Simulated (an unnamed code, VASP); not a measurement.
# MnSi: VASP beside the unnamed code

Aim: how closely do two programs agree when they are given the same cell, functional and k mesh? The cell is taken from a series of runs on this material, whose earlier steps may have relaxed or scaled it; both programs get it as it stands.

Method: plane waves, with VASP 6.6.1 beside it; single point at PBE, in the unnamed code.

In doubt: warnings of the run leave room for a lower electronic state, so energies may not be the lowest and differences between runs may mislead.

### 1. Set-up

Symmetry: P2_13, No. 198, cubic system. The conventional cell has a = 4.548 Å, b = 4.548 Å, c = 4.548 Å, α = 90.00°, β = 90.00°, γ = 90.00°. Nearest to Mn lie 7 Si at 2.30 to 2.53 Å. Si has 7 Mn at 2.30 to 2.53 Å nearest. Farther neighbours are not listed.

### 2. The unnamed code: single point, PBE

The unnamed code runs on its default PAW (the set named soft_2) files.

A single point gives forces, pressure and levels at one fixed geometry, so differences don't come from the geometry; what else differs is listed under the comparison.

Contents of input.yaml:

```yaml
crystal:
  lattice:
    - [4.548, 0.0, 0.0]
    - [0.0, 4.548, 0.0]
    - [0.0, 0.0, 9.096]
  atoms:
    - { symbol: Mn, position: [0.138, 0.138, 0.069], spin: 3.5 }
    - { symbol: Mn, position: [0.138, 0.138, 0.569], spin: -3.5 }
    - { symbol: Mn, position: [0.362, 0.862, 0.319], spin: 3.5 }
    - { symbol: Mn, position: [0.362, 0.862, 0.819], spin: -3.5 }
    - { symbol: Mn, position: [0.638, 0.362, 0.431], spin: 3.5 }
    - { symbol: Mn, position: [0.638, 0.362, 0.931], spin: -3.5 }
    - { symbol: Mn, position: [0.862, 0.638, 0.181], spin: -3.5 }
    - { symbol: Mn, position: [0.862, 0.638, 0.681], spin: 3.5 }
    - { symbol: Si, position: [0.846, 0.846, 0.423] }
    - { symbol: Si, position: [0.846, 0.846, 0.923] }
    - { symbol: Si, position: [0.654, 0.154, 0.173] }
    - { symbol: Si, position: [0.654, 0.154, 0.673] }
    - { symbol: Si, position: [0.346, 0.654, 0.077] }
    - { symbol: Si, position: [0.346, 0.654, 0.577] }
    - { symbol: Si, position: [0.154, 0.346, 0.327] }
    - { symbol: Si, position: [0.154, 0.346, 0.827] }
hamiltonian:
  xc: pbe
  pseudopotentials: { kind: paw }
magnetization:
  spin_polarized: true
kpoints:
  mp_grid: { grid: [8, 8, 4] }
scf:
  occupations: { method: fermi_dirac, width: 0.15 }
  n_extra_bands: 24
output:
  forces: true
  stress: true
  eigenvalues: true
```

Launch:

```
dft run input.yaml --threads 4 --pin off --max-ram 9216MiB --backend cpu --events-out ev --progress --plain --runs-dir out
```

Numbers of over 12 decimals in the logs are rounded to 6 here.

The program printed:

```text
scf.n_extra_bands = 24 over 76 filled bands (N_el = 152.0): the run solves 100 bands
Engine: dft, aarch64-unknown-linux-gnu
Pseudopotentials: kind: paw
Pseudopotential: Mn, paw, valence charge 15, recommended cutoff 420 eV (normal), Mn.paw
Pseudopotential: Si, paw, valence charge 4, recommended cutoff 420 eV (normal), Si.paw
Functional definition: PBE
  parameter kappa = 0.804
  parameter beta = 0.066725
  exchange = pbe_x(kappa = kappa, mu = beta*pi^2/3)
  correlation = pbe_c(beta = beta)
Crystal: 16 atoms, lattice volume = 188.144 Å³
Basis set: ecut = 420 eV, 3679 PW (Γ), exchange–correlation on 64×64×128 points (8 copies of the dense FFT grid, shifted against one another)
Bands: 100, of which v1, the nominal top of the filled ones, is band 76 counted from 1 (75 counted from 0)
Symmetry: 2 space group operations
Space group: P21 (ITA 4), of the structure as read, at distance tolerance 5.7e-5 Å
Magnetic group: BNS 4.10 (UNI 17), of the structure as read, at distance tolerance 5.7e-5 Å
k-points: 90 of 256 (time reversal used)
Non-local potential: Mn, projectors of the file, l = 0: 3, l = 1: 2, l = 2: 3, l = 3: 1
Non-local potential: Si, projectors of the file, l = 0: 2, l = 1: 2, l = 2: 2
PAW form: soft (Blöchl's): semilocal exchange-correlation on the pseudo side does not see the compensation charge
PAW one-centre angular grid: Mn, 590 points (default); XC on 64 Gauss nodes
PAW one-centre angular grid: Si, 110 points (default); XC on 64 Gauss nodes
Initial density: superposition of atomic densities (chi_scale 0.1, normalization cell)
Starting moments: Σ|m| = 28 μB on 8 of 16 sites
Starting magnetic order: antiferromagnet; a translation exchanges its spin sublattices: spin-degenerate at every k-point
Initial wavefunctions: pseudopotential atomic-orbital guess
Functional: x = pbe(κ = 0.804, μ = 0.219515), c = pbe(β = 0.066725)
SCF iter   1: F=—  HF=-36290.265653 eV  |F-HF|=—  |Δ(HF+E_count)|=         —  Δρ=1.79e-1 (↑1.79e-1 ↓1.79e-1)  dr2=1.44e1  dr2_m=5.10e1  M=0.000 μB ∫|m|=8.833 μB  β_m=0.30  ethr=3.10e-3  ⟨swp⟩=6.2  Hψ=34319  notcnv=0  defer=26
Mixer restart at iter 1: flushing history
preconditioner: auto → Kerker (q_TF=auto, 2.633 Å⁻¹)  [metal: Δε(μ)=0.001 eV  Ē_g=6.718 eV  σ=0.150 eV  W_gap=0.00  n_scr=54 (ndim 8)  ℏωp=25.4 eV  f_vac=0.000  D(μ)=14.52/eV (n_scr^D=174)]
spin=Collinear: Kerker preconditioning applied to the charge; magnetization (m = ρ↑ − ρ↓) channel mixes plain (no charge-response kernel on spin).
SCF iter   2: F=—  HF=-36277.584453 eV  |F-HF|=—  |Δ(HF+E_count)|=    1.27e1  Δρ=1.08e-1 (↑1.08e-1 ↓1.08e-1)  dr2=1.71e0  dr2_m=1.96e1  M=0.000 μB ∫|m|=10.192 μB  β_m=0.49  ethr=3.10e-3  ⟨swp⟩=3.6  Hψ=18812  notcnv=0  defer=8
SCF iter   3: F=—  HF=-36284.305266 eV  |F-HF|=—  |Δ(HF+E_count)|=    6.72e0  Δρ=5.65e-2 (↑5.65e-2 ↓5.65e-2)  dr2=9.31e-1  dr2_m=5.28e0  M=0.000 μB ∫|m|=8.116 μB  β_m=0.65  ethr=1.13e-3  ⟨swp⟩=3.4  Hψ=18674  notcnv=0  defer=7
SCF iter   4: F=—  HF=-36284.732111 eV  |F-HF|=—  |Δ(HF+E_count)|=   4.27e-1  Δρ=1.46e-2 (↑1.46e-2 ↓1.46e-2)  dr2=5.85e-1  dr2_m=2.93e-1  M=0.000 μB ∫|m|=5.658 μB  β_m=0.82  ethr=6.13e-4  ⟨swp⟩=2.2  Hψ=16433  notcnv=0  defer=67
SCF iter   5: F=—  HF=-36284.282904 eV  |F-HF|=—  |Δ(HF+E_count)|=   4.49e-1  Δρ=1.60e-2 (↑1.60e-2 ↓1.60e-2)  dr2=1.36e0  dr2_m=1.02e-1  M=0.000 μB ∫|m|=4.177 μB  β_m=0.91  ethr=3.85e-4  ⟨swp⟩=3.3  Hψ=15951  notcnv=0  defer=68
SCF iter   6: F=—  HF=-36284.718440 eV  |F-HF|=—  |Δ(HF+E_count)|=   4.36e-1  Δρ=1.20e-2 (↑1.20e-2 ↓1.20e-2)  dr2=3.20e-1  dr2_m=1.64e-1  M=0.000 μB ∫|m|=4.563 μB  β_m=0.96  ethr=3.85e-4  ⟨swp⟩=2.0  Hψ=15063  notcnv=0  defer=108
SCF iter   7: F=—  HF=-36284.819395 eV  |F-HF|=—  |Δ(HF+E_count)|=   1.01e-1  Δρ=1.36e-2 (↑1.36e-2 ↓1.36e-2)  dr2=3.39e-1  dr2_m=2.32e-1  M=0.000 μB ∫|m|=5.425 μB  β_m=0.83  ethr=2.11e-4  ⟨swp⟩=2.2  Hψ=17444  notcnv=0  defer=108
SCF iter   8: F=—  HF=-36284.808466 eV  |F-HF|=—  |Δ(HF+E_count)|=   1.09e-2  Δρ=9.10e-3 (↑9.10e-3 ↓9.10e-3)  dr2=3.23e-1  dr2_m=6.30e-2  M=0.000 μB ∫|m|=6.552 μB  β_m=0.99  ethr=2.11e-4  ⟨swp⟩=2.0  Hψ=12583  notcnv=0  defer=109
SCF iter   9: F=—  HF=-36284.783986 eV  |F-HF|=—  |Δ(HF+E_count)|=   2.45e-2  Δρ=2.20e-3 (↑2.20e-3 ↓2.20e-3)  dr2=1.93e-2  dr2_m=3.92e-3  M=0.000 μB ∫|m|=7.323 μB  β_m=0.99  ethr=2.11e-4  ⟨swp⟩=2.0  Hψ=13378  notcnv=0  defer=109
SCF iter  10: F=—  HF=-36284.783390 eV  |F-HF|=—  |Δ(HF+E_count)|=   5.96e-4  Δρ=9.19e-4 (↑9.19e-4 ↓9.19e-4)  dr2=4.00e-3  dr2_m=6.58e-4  M=0.000 μB ∫|m|=6.935 μB  β_m=1.00  ethr=1.27e-5  ⟨swp⟩=2.1  Hψ=13103  notcnv=0  defer=109
SCF iter  11: F=—  HF=-36284.783358 eV  |F-HF|=—  |Δ(HF+E_count)|=   3.12e-5  Δρ=4.39e-4 (↑4.39e-4 ↓4.39e-4)  dr2=6.73e-5  dr2_m=3.15e-4  M=0.000 μB ∫|m|=7.044 μB  β_m=1.00  ethr=2.63e-6  ⟨swp⟩=2.1  Hψ=12071  notcnv=0  defer=108
[...]
SCF iter  11: F=—  HF=-36284.921937 eV  |F-HF|=—  |Δ(HF+E_count)|=   4.89e-6  Δρ=2.42e-5 (↑1.90e-5 ↓2.42e-5)  dr2=2.86e-6  dr2_m=2.80e-8  M=-7.522 μB ∫|m|=8.793 μB  β_m=0.85  ethr=7.89e-9  ⟨swp⟩=1.5  Hψ=20974  notcnv=0  defer=235
SCF iter  12: F=—  HF=-36284.921937 eV  |F-HF|=—  |Δ(HF+E_count)|=   4.58e-7  Δρ=1.42e-5 (↑5.95e-6 ↓1.42e-5)  dr2=7.01e-7  dr2_m=3.39e-8  M=-7.521 μB ∫|m|=8.792 μB  β_m=0.81  ethr=1.88e-9  ⟨swp⟩=3.0  Hψ=39059  notcnv=0  defer=235
SCF iter  13: F=—  HF=-36284.921937 eV  |F-HF|=—  |Δ(HF+E_count)|=   6.33e-8  Δρ=4.12e-6 (↑1.40e-6 ↓4.12e-6)  dr2=4.52e-8  dr2_m=4.61e-9  M=-7.521 μB ∫|m|=8.792 μB  β_m=0.64  ethr=4.61e-10  ⟨swp⟩=2.0  Hψ=22868  notcnv=0  defer=235
SCF iter  14: F=-36284.921937 eV  HF=-36284.921937 eV  |F-HF|=7.95e-9  |Δ(HF+E_count)|=  8.88e-10  Δρ=1.18e-6 (↑1.18e-6 ↓9.66e-7)  dr2=9.19e-9  dr2_m=7.66e-11  M=-7.521 μB ∫|m|=8.792 μB  ethr=2.98e-11  ⟨swp⟩=5.4  Hψ=62886  notcnv=0
SCF 2 converged in 14 iterations: F = -36284.921937 eV  dr2 = 9.19e-9
  greatest PAW one-centre occupation: 1.000 electrons in one spin orbital (limit 2), on the Mn atom at site 4 (counted from 0), in its partial waves of l = 0
WARN: the run's close named another order or size of the moments than the input gives or it holds, and an SCF from ferromagnetic starting moments (-3.50, -3.50, -3.50, -3.50, -3.50, -3.50, -3.50, -3.50, 0.00, 0.00, 0.00, 0.00, 0.00, 0.00, 0.00, 0.00 Bohr magnetons, atom by atom) closed 138.62 meV lower in free energy than the state that the run had reached: every number and product of the report is of that SCF, unles [...]
SCF converged after 14 iterations
Magnetization: -7.5209 μB (72.2395 up, 79.7605 down)
Absolute magnetization: 8.7921 μB (∫|ρ↑−ρ↓|, with the PAW one-centre terms)
Spin contamination: 0.1434 ħ² per cell (⟨S²⟩ above its minimum at these occupations)
Per-site moments (μB) at R_I (Å): [(-0.958939, 0.948829), (-0.958941, 0.948829), (-0.958937, 0.948829), (-0.958938, 0.948829), (-0.958937, 0.948829), (-0.958938, 0.948829), (-0.958941, 0.948829), (-0.958939, 0.948829), (0.041187, 0.948829), (0.041187, 0.948829), (0.041187, 0.948829), (0.041187, 0.948829), (0.041187, 0.948829), (0.041187, 0.948829), (0.041187, 0.948829), (0.041187, 0.948829)]
Free energy (F): -36284.921937 eV
Harris-Foulkes:  -36284.921937 eV  (|F-HF|=7.95e-9)
Internal energy: -36283.994451 eV  (E = F + TS)
E sigma→0 (E₀):  -36284.458194 eV
Entropy (-TS):   -0.927486 eV (-57.968 meV/atom)
Fermi energy:    15.732264 eV
--- Per-component energies (eV) ---
  E_band       = -1485.268126
  E_kinetic    = 2831.142162
  E_local      = -17214.726920  (includes V_loc(G=0)·N_el)
  E_nonlocal   = 2104.539810
  E_hartree    = 7383.697789
  E_xc         = -1380.797443
  E_vxc        = -1578.841950  (∫ρ·V_xc dr)
  E_paw        = -14491.064735  (= ΣΔE_a)
  E_vpaw       = -2394.764574  (= ΣTr[D̂ρ^β])
  E_aug_tail   = -0.000026  (compensation charges beyond the density's cutoff)
  E_ewald      = -15516.785089
  E_smearing   = -0.927486  (= −TS)
  E_closure    = 0.000000  (closes the sum)
  Σ components = -36284.921937   (vs F -36284.921937, Δ=0.00e0)
--- Forces (eV/Å), atoms counted from 1 ---
  atom   1  Mn    -0.11584819    -0.11584969    -0.11585250
  atom   2  Mn    -0.11584866    -0.11584934    -0.11585064
  atom   3  Mn     0.11585175     0.11585067    -0.11584889
  atom   4  Mn     0.11585202     0.11585069    -0.11584830
  atom   5  Mn    -0.11585175     0.11585067     0.11584889
  atom   6  Mn    -0.11585202     0.11585069     0.11584830
  atom   7  Mn     0.11584866    -0.11584934     0.11585064
  atom   8  Mn     0.11584819    -0.11584969     0.11585250
  atom   9  Si    -0.06150403    -0.06149863    -0.06149778
  atom  10  Si    -0.06150096    -0.06149595    -0.06150173
  atom  11  Si     0.06148724     0.06149235    -0.06149161
  atom  12  Si     0.06148859     0.06149369    -0.06148966
  atom  13  Si    -0.06148859     0.06149369     0.06148966
  atom  14  Si    -0.06148724     0.06149235     0.06149161
  atom  15  Si     0.06150403    -0.06149863     0.06149778
  atom  16  Si     0.06150096    -0.06149595     0.06150173
  max |Σ_I F_I| component: 1.24e-5 eV/Å
--- Stress (GPa, compression-positive) ---
       -4.236629       0.000000       0.000025
        0.000000      -4.236629       0.000000
        0.000025       0.000000      -4.236628
  P = ⅓ Tr σ = -4.2366 GPa (-42.366 kbar)
--- Band table (eV; the first three rows and the last of 180) ---
  k-point 0 ↑: bands = [... 72 lower, 16.2821, 16.3502, 16.3502, 16.3502, 16.5920, 16.5920, 16.6629, 16.6629, ... 20 higher]
  k-point 1 ↑: bands = [... 72 lower, 16.2122, 16.2581, 16.3924, 16.4861, 16.5546, 16.6175, 16.6204, 16.6550, ... 20 higher]
  k-point 2 ↑: bands = [... 72 lower, 16.2118, 16.2118, 16.5141, 16.5141, 16.5621, 16.5621, 16.6330, 16.6330, ... 20 higher]
  k-point 89 ↓: bands = [... 72 lower, 14.8172, 14.8172, 14.8172, 14.8172, 15.1100, 15.1100, 15.1100, 15.1100, ... 20 higher]
```

The job ended after 10 min (4 threads of Arm Neoverse N1, shared host; peak memory 2.4 GiB).

Reading the cycles: dr2 is the Hartree energy of the density residual (eV), the measure of convergence; HF is the Harris–Foulkes estimate of the energy, which meets the free energy F at convergence.

The run ends at a pressure of -4.24 GPa, with forces up to 0.20 eV/Å.

(Continued in part 2 of 2.)

[Lines on the potential files, build, host, timing and source positions are cut from VASP's logs without a mark.]

[Logs are printed without paths, hosts, clocks, repeated set-up lines and the standing remarks that a program may print on its own settings, such as how far it seeks lower states.]

[Hosts, paths, dates, database ids (printed as entryN), source tags and the programs' standing remarks are cut or masked in the printed files.]
